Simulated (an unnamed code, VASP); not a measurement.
# Ga2SeS: VASP beside the unnamed code

Wanted: the spread between two codes on one cell, functional and k mesh. The structure shown is the start of the unnamed-code relaxation below; VASP solves that cell, so the two are compared at the walk's first step.

Main program and level: unnamed code; plane waves, with VASP 6.6.1 beside it; LDA.

## Step 1: Set-up

The cell holds 4 atoms: 1 Se, 2 Ga and 1 S. Its edges and angles: a = 3.711 Å, b = 3.711 Å, c = 33.206 Å, α = 90.0°, β = 90.0°, γ = 60.0°. As first built, before any earlier steps moved the atoms or strained the cell (in the runner's words): the S of the upper face replaced by Se in a single layer of GaS. Vacuum lies along c. The height across the vacuum is the one that the program set for its solve, not the one typed.

Structure file:

```cif
data_structure
_symmetry_space_group_name_H-M 'P 1'
_symmetry_Int_Tables_number 1
_cell_length_a 3.7108
_cell_length_b 3.7108
_cell_length_c 33.2064
_cell_angle_alpha 90.000
_cell_angle_beta 90.000
_cell_angle_gamma 60.000
_cell_volume 395.99
loop_
_atom_site_label
_atom_site_type_symbol
_atom_site_fract_x
_atom_site_fract_y
_atom_site_fract_z
_atom_site_occupancy
Se1 Se 0.00000 0.00000 0.38051 1
Ga2 Ga 0.66667 0.66667 0.34747 1
Ga3 Ga 0.66667 0.66667 0.27192 1
S4 S 0.33333 0.33333 0.23887 1
```

## Step 2: unnamed code: relaxation, LDA

The unnamed code runs on its default PAW (the set named soft_2) files.

The two programs are compared at the cell with which this relaxation starts, whose forces are those of its first step.

File input.yaml:

```yaml
crystal:
  lattice:
    - [3.7108056384, -5.8e-09, 0.0]
    - [1.8554028242, 3.2136519485, 0.0]
    - [0.0, 0.0, 20.56739631]
  atoms:
    - { symbol: Se, position: [0.0, 0.0, 0.61433657] }
    - { symbol: Ga, position: [0.6666666667, 0.6666666667, 0.56098839] }
    - { symbol: Ga, position: [0.6666666667, 0.6666666667, 0.43901161] }
    - { symbol: S, position: [0.3333333333, 0.3333333333, 0.38566343] }
  periodic: [true, true, false]
kpoints:
  mp_grid: { grid: [7, 7, 1] }
scf:
  occupations: { method: fermi_dirac, width: 0.05 }
hamiltonian:
  xc: lda
output:
  forces: true
  stress: true
relax:
  f_tol: 0.02
  max_steps: 50
  cell: {}
```

On the command line:

```sh
$ dft run input.yaml --threads 1 --pin off --max-ram 4096MiB --backend cpu --events-out ev --progress --plain --runs-dir out
```

Numbers of over 12 decimals in the logs are rounded to 6 here.

What it wrote:

```text
Warning: crystal.periodic: the lattice vector that does not repeat stood 0.000° off the slab's normal, 20.567 Å along it as the deck builds it. The run solves the slab on a vector along the normal, 33.206 Å long, with every atom where it was (on the deck's vector they left 15.86 Å outside them, and the widest stretch free of ions among them is 2.51 Å). A fractional position that the run reports is one of the run's ce [...]
crystal.periodic: the lattice vector that does not repeat stood 0.000° off the slab's normal, 20.567 Å along it as the deck builds it. The run solves the slab on a vector along the normal, 33.206 Å long, with every atom where it was (on the deck's vector they left 15.86 Å outside them, and the widest stretch free of ions among them is 2.51 Å). A fractional position that the run reports is one of the run's cell, which [...]
Engine: dft, aarch64-unknown-linux-gnu
Pseudopotentials: kind: paw
Pseudopotential: Se, paw, valence charge 16, recommended cutoff 420 eV (normal), Se.paw
Pseudopotential: Ga, paw, valence charge 13, recommended cutoff 420 eV (normal), Ga.paw
Pseudopotential: S, paw, valence charge 6, recommended cutoff 420 eV (normal), S.paw
Functional definition: SPW92
  exchange = slater_x
  correlation = pw_c
Crystal: 4 atoms, lattice volume = 395.994 Å³
Basis set: ecut = 420 eV, 7803 PW (Γ)
Bands: 29, of which v1, the nominal top of the filled ones, is band 24 counted from 1 (23 counted from 0)
Symmetry: 6 space group operations
Space group: P3m1 (ITA 156), of the structure as read, at distance tolerance 7.3e-5 Å
k-points: 8 of 49 (time reversal used)
Non-local potential: Se, projectors of the file, l = 0: 2, l = 1: 2, l = 2: 3, l = 3: 1
Non-local potential: Ga, projectors of the file, l = 0: 2, l = 1: 2, l = 2: 3, l = 3: 1
Non-local potential: S, projectors of the file, l = 0: 2, l = 1: 2, l = 2: 2
PAW form: soft (Blöchl's): semilocal exchange-correlation on the pseudo side does not see the compensation charge
PAW frozen core: Se, regenerated for the run's functional, and the local potential with it (the file was generated under x = pbe(κ = 0.804, μ = 0.219515), c = pbe(β = 0.066725))
PAW frozen core: Ga, regenerated for the run's functional, and the local potential with it (the file was generated under x = pbe(κ = 0.804, μ = 0.219515), c = pbe(β = 0.066725))
PAW frozen core: S, regenerated for the run's functional, and the local potential with it (the file was generated under x = pbe(κ = 0.804, μ = 0.219515), c = pbe(β = 0.066725))
PAW one-centre angular grid: Se, 590 points (default); XC on 64 Gauss nodes
PAW one-centre angular grid: Ga, 590 points (default); XC on 64 Gauss nodes
[...]
SCF iter   2: F=—  HF=-13668.990052 eV  |F-HF|=—  |Δ(HF+E_count)|=   9.83e-3  Δρ=2.70e-3  dr2=2.17e-1  ethr=2.01e-4  ⟨swp⟩=5.6  Hψ=574  notcnv=0  defer=4
SCF iter   3: F=—  HF=-13668.965732 eV  |F-HF|=—  |Δ(HF+E_count)|=   2.43e-2  Δρ=1.49e-3  dr2=6.24e-3  ethr=2.01e-4  ⟨swp⟩=4.2  Hψ=431  notcnv=0  defer=6
SCF iter   4: F=—  HF=-13668.964511 eV  |F-HF|=—  |Δ(HF+E_count)|=   1.22e-3  Δρ=4.52e-4  dr2=1.38e-3  ethr=1.30e-5  ⟨swp⟩=2.9  Hψ=428  notcnv=0  defer=6
SCF iter   5: F=—  HF=-13668.964280 eV  |F-HF|=—  |Δ(HF+E_count)|=   2.31e-4  Δρ=1.17e-4  dr2=4.02e-5  ethr=2.88e-6  ⟨swp⟩=2.4  Hψ=310  notcnv=0  defer=6
SCF iter   6: F=—  HF=-13668.964280 eV  |F-HF|=—  |Δ(HF+E_count)|=   2.72e-7  Δρ=3.57e-5  dr2=8.42e-6  ethr=8.38e-8  ⟨swp⟩=2.9  Hψ=420  notcnv=0  defer=6
SCF iter   7: F=—  HF=-13668.964278 eV  |F-HF|=—  |Δ(HF+E_count)|=   1.49e-6  Δρ=1.58e-5  dr2=6.46e-7  ethr=1.75e-8  ⟨swp⟩=3.4  Hψ=444  notcnv=0  defer=6
SCF iter   8: F=-13668.964278 eV  HF=-13668.964278 eV  |F-HF|=9.84e-8  |Δ(HF+E_count)|=   1.22e-8  Δρ=3.81e-6  dr2=4.12e-8  ethr=8.33e-10  ⟨swp⟩=6.1  Hψ=1119  notcnv=0
SCF 2 converged in 8 iterations: F = -13668.964278 eV  dr2 = 4.12e-8
relax step   2: F+E_penalty+E_count = -13668.96427834 eV  Δ(F+E_penalty+E_count) = -1.239e-1 eV  max|allowed force component| = 1.677e-1 eV/Å  Δτ_max = 0.0987 Å  P = -1.128 N/m  Ω = 385.158 Å³  energy of the carried Pulay correction = +4.335e-4 eV  fix = [c, alpha, beta]  reactions: c -0.000 N/m  (8 SCF iters, dr2 threshold 4.00e-7 eV, accepted)
[...]
relax step   3: F+E_penalty+E_count = -13668.97069186 eV  Δ(F+E_penalty+E_count) = -6.414e-3 eV  max|allowed force component| = 7.726e-2 eV/Å  Δτ_max = 0.0028 Å  P = -0.296 N/m  Ω = 380.713 Å³  energy of the carried Pulay correction = +6.148e-4 eV  fix = [c, alpha, beta]  reactions: c -0.000 N/m  (6 SCF iters, dr2 threshold 4.00e-7 eV, accepted)
[...]
relax step   4: F+E_penalty+E_count = -13668.97137985 eV  Δ(F+E_penalty+E_count) = -6.880e-4 eV  max|allowed force component| = 3.931e-3 eV/Å  Δτ_max = 0.0055 Å  P = +0.013 N/m  Ω = 378.851 Å³  energy of the carried Pulay correction = +6.914e-4 eV  fix = [c, alpha, beta]  reactions: c +0.000 N/m  (5 SCF iters, dr2 threshold 3.73e-7 eV, accepted)
[...]
relax step   5: F+E_penalty+E_count = -13668.97068348 eV  Δ(F+E_penalty+E_count) = +6.964e-4 eV  max|allowed force component| = 4.077e-3 eV/Å  Δτ_max = 0.0000 Å  P = +0.012 N/m  Ω = 378.851 Å³  fix = [c, alpha, beta]  reactions: c +0.000 N/m  stress off target by 1.21e-2 N/m on what of the cell is left free  SCF on the basis re-selected at this cell (its energy is not comparable with the rows above)  (8 SCF iters)
basis re-selected at this cell: Δ(F+E_penalty+E_count) = +6.964e-4 eV, ΔP = -0.001 N/m vs the last step (what re-selecting the basis moved, of the pressure what is left beyond the Pulay correction that the steps carried, after the strain that the cell walked since its last selection, with what the two solves' SCF thresholds leave and, on support functions, any second-order correction that the steps lacked; it is no m [...]
SCF converged after 8 iterations
Free energy (F): -13668.970683 eV
Harris-Foulkes:  -13668.970683 eV  (|F-HF|=4.91e-11)
Internal energy: -13668.970683 eV  (E = F + TS)
E sigma→0 (E₀):  -13668.970683 eV
Fermi energy:    -5.033491 eV
--- Per-component energies (eV) ---
  E_band       = -1143.966876
  E_kinetic    = 459.286724
  E_local      = -120582.047732  (includes V_loc(G=0)·N_el)
  E_nonlocal   = 293.722942
  E_hartree    = 59803.927216
  E_xc         = -337.712685
  E_vxc        = -303.702976  (∫ρ·V_xc dr)
  E_paw        = -6221.016619  (= ΣΔE_a)
  E_vpaw       = -619.079394  (= ΣTr[D̂ρ^β])
  E_aug_tail   = -0.000828  (compensation charges beyond the density's cutoff)
  E_ewald      = 52909.042779
  E_core_change = 5.827520  (= ΣΔE_core)
  E_smearing   = -0.000000  (= −TS)
  E_closure    = 0.000000  (closes the sum)
  Σ components = -13668.970683   (vs F -13668.970683, Δ=0.00e0)
--- Forces (eV/Å), atoms counted from 1 ---
  atom   1  Se    -0.00000000    -0.00000000     0.00146668
  atom   2  Ga    -0.00000000     0.00000000    -0.00379488
  atom   3  Ga    -0.00000000    -0.00000000     0.00042929
  atom   4  S      0.00000000     0.00000000     0.00302554
  max |Σ_I F_I| component: 1.13e-3 eV/Å
--- 2D stress c σ (N/m, compression-positive) ---
        0.012066       0.000000      -0.000000
        0.000000       0.012066      -0.000000
       -0.000000      -0.000000       0.000000
  P = ½ c Tr σ = 0.0121 N/m
--- Relaxed structure (4 steps of the walk, 4 accepted, 1 SCFs on fresh bases) ---
  F+E_penalty+E_count = -13668.97068348 eV   max|allowed force component| = 4.077e-3 eV/Å   (the final SCF, on the basis selected at the relaxed cell)
  cell:  # Å, volume = 378.8512 Å³
    - [3.629593, -5.660106195895766e-9, 0]
    - [1.814797, 3.143320, 0]
    - [0, 0, 33.206422]
  atoms:
    - { symbol: Se, position: [-2.7749803282085064e-17, 2.35604993060179e-18, 0.380621] }
    - { symbol: Ga, position: [0.666667, 0.666667, 0.344579] }
    - { symbol: Ga, position: [0.666667, 0.666667, 0.272320] }
    - { symbol: S, position: [0.333333, 0.333333, 0.241241] }
```

The job ended after 33 s (1 thread of Arm Neoverse V2, shared host; peak memory 0.46 GiB).

Reading the cycles: dr2 is the Hartree energy of the density residual (eV), the measure of convergence; HF is the Harris–Foulkes estimate of the energy, which meets the free energy F at convergence.

## Step 3: VASP: single point, LDA, start cell

The same cell, functional (in two slightly different forms), mesh and smearing now go to VASP, with its own data sets.

Lines of VASP's logs that name or quote its potential files are left out.

File INCAR:

```
SYSTEM = Ga2SeS
PREC = Accurate
ENCUT = 400
EDIFF = 1E-06
NELM = 120
ISMEAR = -1
SIGMA = 0.05
LREAL = .FALSE.
ALGO = Normal
GGA = CA
NBANDS = 25
LORBIT = 11
LWAVE = .FALSE.
LCHARG = .FALSE.
ISIF = 2
LDIPOL = .TRUE.
IDIPOL = 3
DIPOL = 0.5 0.5 0.31
LVHAR = .TRUE.
LASPH = .TRUE.
GGA_COMPAT = .FALSE.
EFERMI = MIDGAP
NELMDL = -8
```

File POSCAR:

```
Ga2SeS
1.0
    3.7108060000      0.0000000000      0.0000000000
    1.8554030000      3.2136520000      0.0000000000
    0.0000000000      0.0000000000     33.2064220000
Se Ga S
1 2 1
Direct
    0.0000000000      0.0000000000      0.3805078427
    0.6666666148      0.6666667704      0.3474650476
    0.6666666148      0.6666667704      0.2719150531
    0.3333333852      0.3333332296      0.2388722579
```

File KPOINTS:

```
Automatic mesh
0
Gamma
7 7 1
0 0 0
```

PAW data sets: Se, Ga_d and S (LDA family, release 64).

On the command line:

```sh
$ mpirun -np 1 vasp_std
```

What it wrote:

```text
[banner, memory and clock lines left out]
running    1 mpi-ranks, on    1 nodes
 distrk:  each k-point on    1 cores,    1 groups
 distr:  one band on    1 cores,    1 groups

 POSCAR found type information on POSCAR SeGaS
 POSCAR found :  3 types and       4 ions
 LDA part: xc-table for (Slater(with rela. corr.)+CA(PZ))
 , standard interpolation
 POSCAR, INCAR and KPOINTS ok, starting setup
 FFT: planning ... GRIDC
 FFT: planning ... GRID_SOFT
 FFT: planning ... GRID
 WAVECAR not read
 entering main loop
       N       E                     dE             d eps       ncg     rms          rms(c)
DAV:   1     0.234918826434E+03    0.23492E+03   -0.14584E+04   464   0.108E+03
DAV:   2     0.119799678027E+02   -0.22294E+03   -0.21866E+03   506   0.257E+02
DAV:   3    -0.176087713991E+02   -0.29589E+02   -0.29420E+02   573   0.978E+01
DAV:   4    -0.186059445594E+02   -0.99717E+00   -0.99523E+00   544   0.198E+01
DAV:   5    -0.186247863212E+02   -0.18842E-01   -0.18834E-01   616   0.282E+00
DAV:   6    -0.186251233410E+02   -0.33702E-03   -0.33699E-03   584   0.348E-01
DAV:   7    -0.186251344609E+02   -0.11120E-04   -0.11119E-04   608   0.646E-02
DAV:   8    -0.186251347021E+02   -0.24119E-06   -0.24168E-06   472   0.914E-03    0.684E+00
DAV:   9    -0.182020253638E+02    0.42311E+00   -0.90760E-01   600   0.158E+01    0.451E+00
DAV:  10    -0.181386387880E+02    0.63387E-01   -0.52635E-01   478   0.593E+00    0.794E-01
DAV:  11    -0.181352364136E+02    0.34024E-02   -0.66471E-02   512   0.496E+00    0.473E-01
DAV:  12    -0.181353489302E+02   -0.11252E-03   -0.11924E-02   536   0.101E+00    0.160E-01
DAV:  13    -0.181353381159E+02    0.10814E-04   -0.22786E-03   480   0.811E-01    0.854E-02
DAV:  14    -0.181354871791E+02   -0.14906E-03   -0.45434E-04   496   0.448E-01    0.370E-02
[...]
DAV:  18    -0.181358739011E+02   -0.41352E-04   -0.37912E-06   440   0.209E-02    0.992E-03
DAV:  19    -0.181359956097E+02   -0.12171E-03   -0.18940E-05   380   0.452E-02    0.593E-03
DAV:  20    -0.181360058821E+02   -0.10272E-04   -0.80367E-07   392   0.733E-03    0.356E-03
DAV:  21    -0.181360258483E+02   -0.19966E-04   -0.70822E-07   336   0.753E-03    0.292E-03
DAV:  22    -0.181360329262E+02   -0.70779E-05   -0.17940E-07   384   0.747E-03    0.176E-03
DAV:  23    -0.181360412128E+02   -0.82866E-05   -0.21926E-07   336   0.329E-03    0.673E-04
DAV:  24    -0.181360438738E+02   -0.26610E-05   -0.10834E-07   352   0.469E-03    0.534E-04
DAV:  25    -0.181360447525E+02   -0.87862E-06   -0.29860E-08   368   0.259E-03
   1 F= -.18136045E+02 E0= -.18136045E+02  d E =-.514647E-08
```

Hardware: 1 MPI rank of Intel Xeon 6975P-C (Granite Rapids), shared host.

From OUTCAR (step 3):

```text
ion  position               nearest neighbor table
   1  0.000  0.000  0.381-   2 2.41   2 2.41   2 2.41
   2  0.667  0.667  0.347-   1 2.41   1 2.41   1 2.41   3 2.51
   3  0.667  0.667  0.272-   4 2.41   4 2.41   4 2.41   2 2.51
   4  0.333  0.333  0.239-   3 2.41   3 2.41   3 2.41

  LATTYP: Found a hexagonal cell.
 ALAT       =     3.7108057709
 C/A-ratio  =     8.9485745280

 Subroutine GETGRP returns: Found  6 space group operations
 (whereof  6 operations were pure point group operations)

The static configuration has the point symmetry C_3v.

 Found      8 irreducible k-points:

   k-points           NKPTS =      8   k-points in BZ     NKDIM =      8   number of bands    NBANDS=     25

   dimension x,y,z NGX =    24 NGY =   24 NGZ =  224
   dimension x,y,z NGXF=    48 NGYF=   48 NGZF=  448

   ENCUT  =  400.0 eV  29.40 Ry    5.42 a.u.   6.05  6.05 54.15*2*pi/ulx,y,z

   NELECT =      38.0000    total number of electrons

 k-points in reciprocal lattice and weights: Automatic mesh
   0.00000000  0.00000000  0.00000000       0.020
   0.14285714 -0.00000000  0.00000000       0.122
   0.28571429 -0.00000000  0.00000000       0.122
   0.42857143  0.00000000  0.00000000       0.122
   0.28571429  0.14285714  0.00000000       0.122
   0.42857143  0.14285714  0.00000000       0.245
  -0.42857143  0.14285714  0.00000000       0.122
  -0.42857143  0.28571429  0.00000000       0.122

 dipolmoment           0.000000      0.000000     -0.042206 electrons x Angstroem

 average (electrostatic) potential at core
       1 -68.0103       2 -74.9265       3 -74.6908       4 -95.3086

 E-fermi :  -3.0959

 k-point     1 :       0.0000    0.0000    0.0000
  band No.  band energies     occupation
    ...
     15      -4.9433      2.00000
     16      -4.9433      2.00000
     17      -4.8308      2.00000
     18      -4.8307      2.00000
     19      -4.1416      2.00000
     20      -2.2706      0.00000
     21      -1.1490      0.00000
     22       0.8061      0.00000
     23       0.8061      0.00000
     24       1.2922      0.00000
    ...

 k-point     2 :       0.1429   -0.0000    0.0000
  band No.  band energies     occupation
    ...
     15      -6.2071      2.00000
     16      -5.9244      2.00000
     17      -5.2434      2.00000
     18      -5.1172      2.00000
     19      -4.0234      2.00000
     20      -1.3533      0.00000
     21      -0.3551      0.00000
     22       0.1892      0.00000
     23       1.1759      0.00000
     24       1.4235      0.00000
    ...

 k-point     3 :       0.2857   -0.0000    0.0000
  band No.  band energies     occupation
    ...
     15      -7.3367      2.00000
     16      -6.3598      2.00000
     17      -5.8327      2.00000
     18      -5.6125      2.00000
     19      -4.2647      2.00000
     20      -1.5516      0.00000
     21      -0.8346      0.00000
     22      -0.1536      0.00000
     23       1.5549      0.00000
     24       1.9668      0.00000
    ...

  Total       -1.7570890     -1.7570887     -1.9874958      0.0000000      0.0000000     -0.0000000
  in kB       -7.1091087     -7.1091075     -8.0413251      0.0000000      0.0000000     -0.0000000
  external PRESSURE =      -7.4198471 kB  Pullay stress =       0.0000000 kB

  energy-cutoff  :      400.00
  volume of cell :      395.99
      direct lattice vectors                 reciprocal lattice vectors
     3.710806000  0.000000000  0.000000000     0.269483234 -0.155586230  0.000000000
     1.855403000  3.213652000  0.000000000     0.000000000  0.311172460  0.000000000
     0.000000000  0.000000000 33.206422000     0.000000000  0.000000000  0.030114657

 POSITION                                       TOTAL-FORCE (eV/Angst)
 -----------------------------------------------------------------------------------
      0.00000      0.00000     12.63530        -0.000000      0.000000      0.529552
      3.71081      2.14244     11.53807        -0.000000     -0.000000     -1.159213
      3.71081      2.14244      9.02933        -0.000000     -0.000000     -0.163450
      1.85540      1.07122      7.93209         0.000000      0.000000      0.793112
 -----------------------------------------------------------------------------------
    total drift:                               -0.000000     -0.000086     -0.004840

  FREE ENERGIE OF THE ION-ELECTRON SYSTEM (eV)
  ---------------------------------------------------
  free  energy   TOTEN  =       -18.1360447525 eV

  energy  without entropy=      -18.1360447473  energy(sigma->0) =      -18.13604475

 vacuum level on the upper side and lower side of the slab         1.782         2.422

 total charge
# of ion       s       p       d       tot
------------------------------------------
    1        1.469   2.392   0.035   3.896
    2        0.905   0.784  10.005  11.694
    3        0.889   0.697   9.997  11.583
    4        1.350   2.320   0.000   3.669
--------------------------------------------------
tot          4.612   6.194  20.036  30.842

[... 3 further parts left out ...]
```

## Step 4: Comparison

Known differences besides the potentials themselves: the two LDA forms differ slightly; the unnamed code cuts the interaction across the vacuum, VASP repeats the sheet with a dipole correction (LDIPOL); the data sets hold 48 valence electrons in the unnamed code (on its default PAW (the set named soft_2) files) and 38 in VASP; the cutoff is 420 eV in the unnamed code and 400 eV in VASP; VASP's log shows a relativistic correction to its local exchange, the unnamed code's none. Total energies have different zeros and are not compared.

Forces (eV/Å; atoms numbered as in POSCAR):

| atom | unnamed code x, y, z | VASP x, y, z |
| --- | --- | --- |
| Se1 | 0.000, 0.000, 0.483 | 0.000, 0.000, 0.530 |
| Ga2 | 0.000, 0.000, -1.127 | 0.000, 0.000, -1.159 |
| Ga3 | 0.000, 0.000, -0.164 | 0.000, 0.000, -0.163 |
| S4 | 0.000, 0.000, 0.806 | 0.000, 0.000, 0.793 |

The forces differ by 17 meV/Å r.m.s., which is 3.9 % of the r.m.s. force of 0.436 eV/Å (both taken over all components). Where the cell holds vacuum, a pressure given here is an average over it and none of the material.

## Step 5: Results

- r.m.s. force difference (single point, LDA, start cell): 3.9 % of the r.m.s. force

In words: The r.m.s. force difference is 3.9 % of the r.m.s. force (single point, LDA, start cell), beyond the 3 % picked in this series as the mark of a large difference. The data sets hold unlike numbers of valence electrons (48 in the unnamed code and 38 in VASP), so part of the differences may come from the potentials. What causes the difference of the single point, LDA, start cell pair stays open here. Such differences can come from data sets, numerical settings and the points named under the comparisons, not from the functional's error against experiment.

[Lines on the potential files, build, host, timing and source positions are cut from VASP's logs without a mark.]

[Logs are printed without paths, hosts, clocks, repeated set-up lines and the standing remarks that a program may print on its own settings, such as how far it seeks lower states.]

[Hosts, paths, dates, database ids (printed as entryN), source tags and the programs' standing remarks are cut or masked in the printed files.]

[VASP runs that did not converge can be left out without a line of their own.]
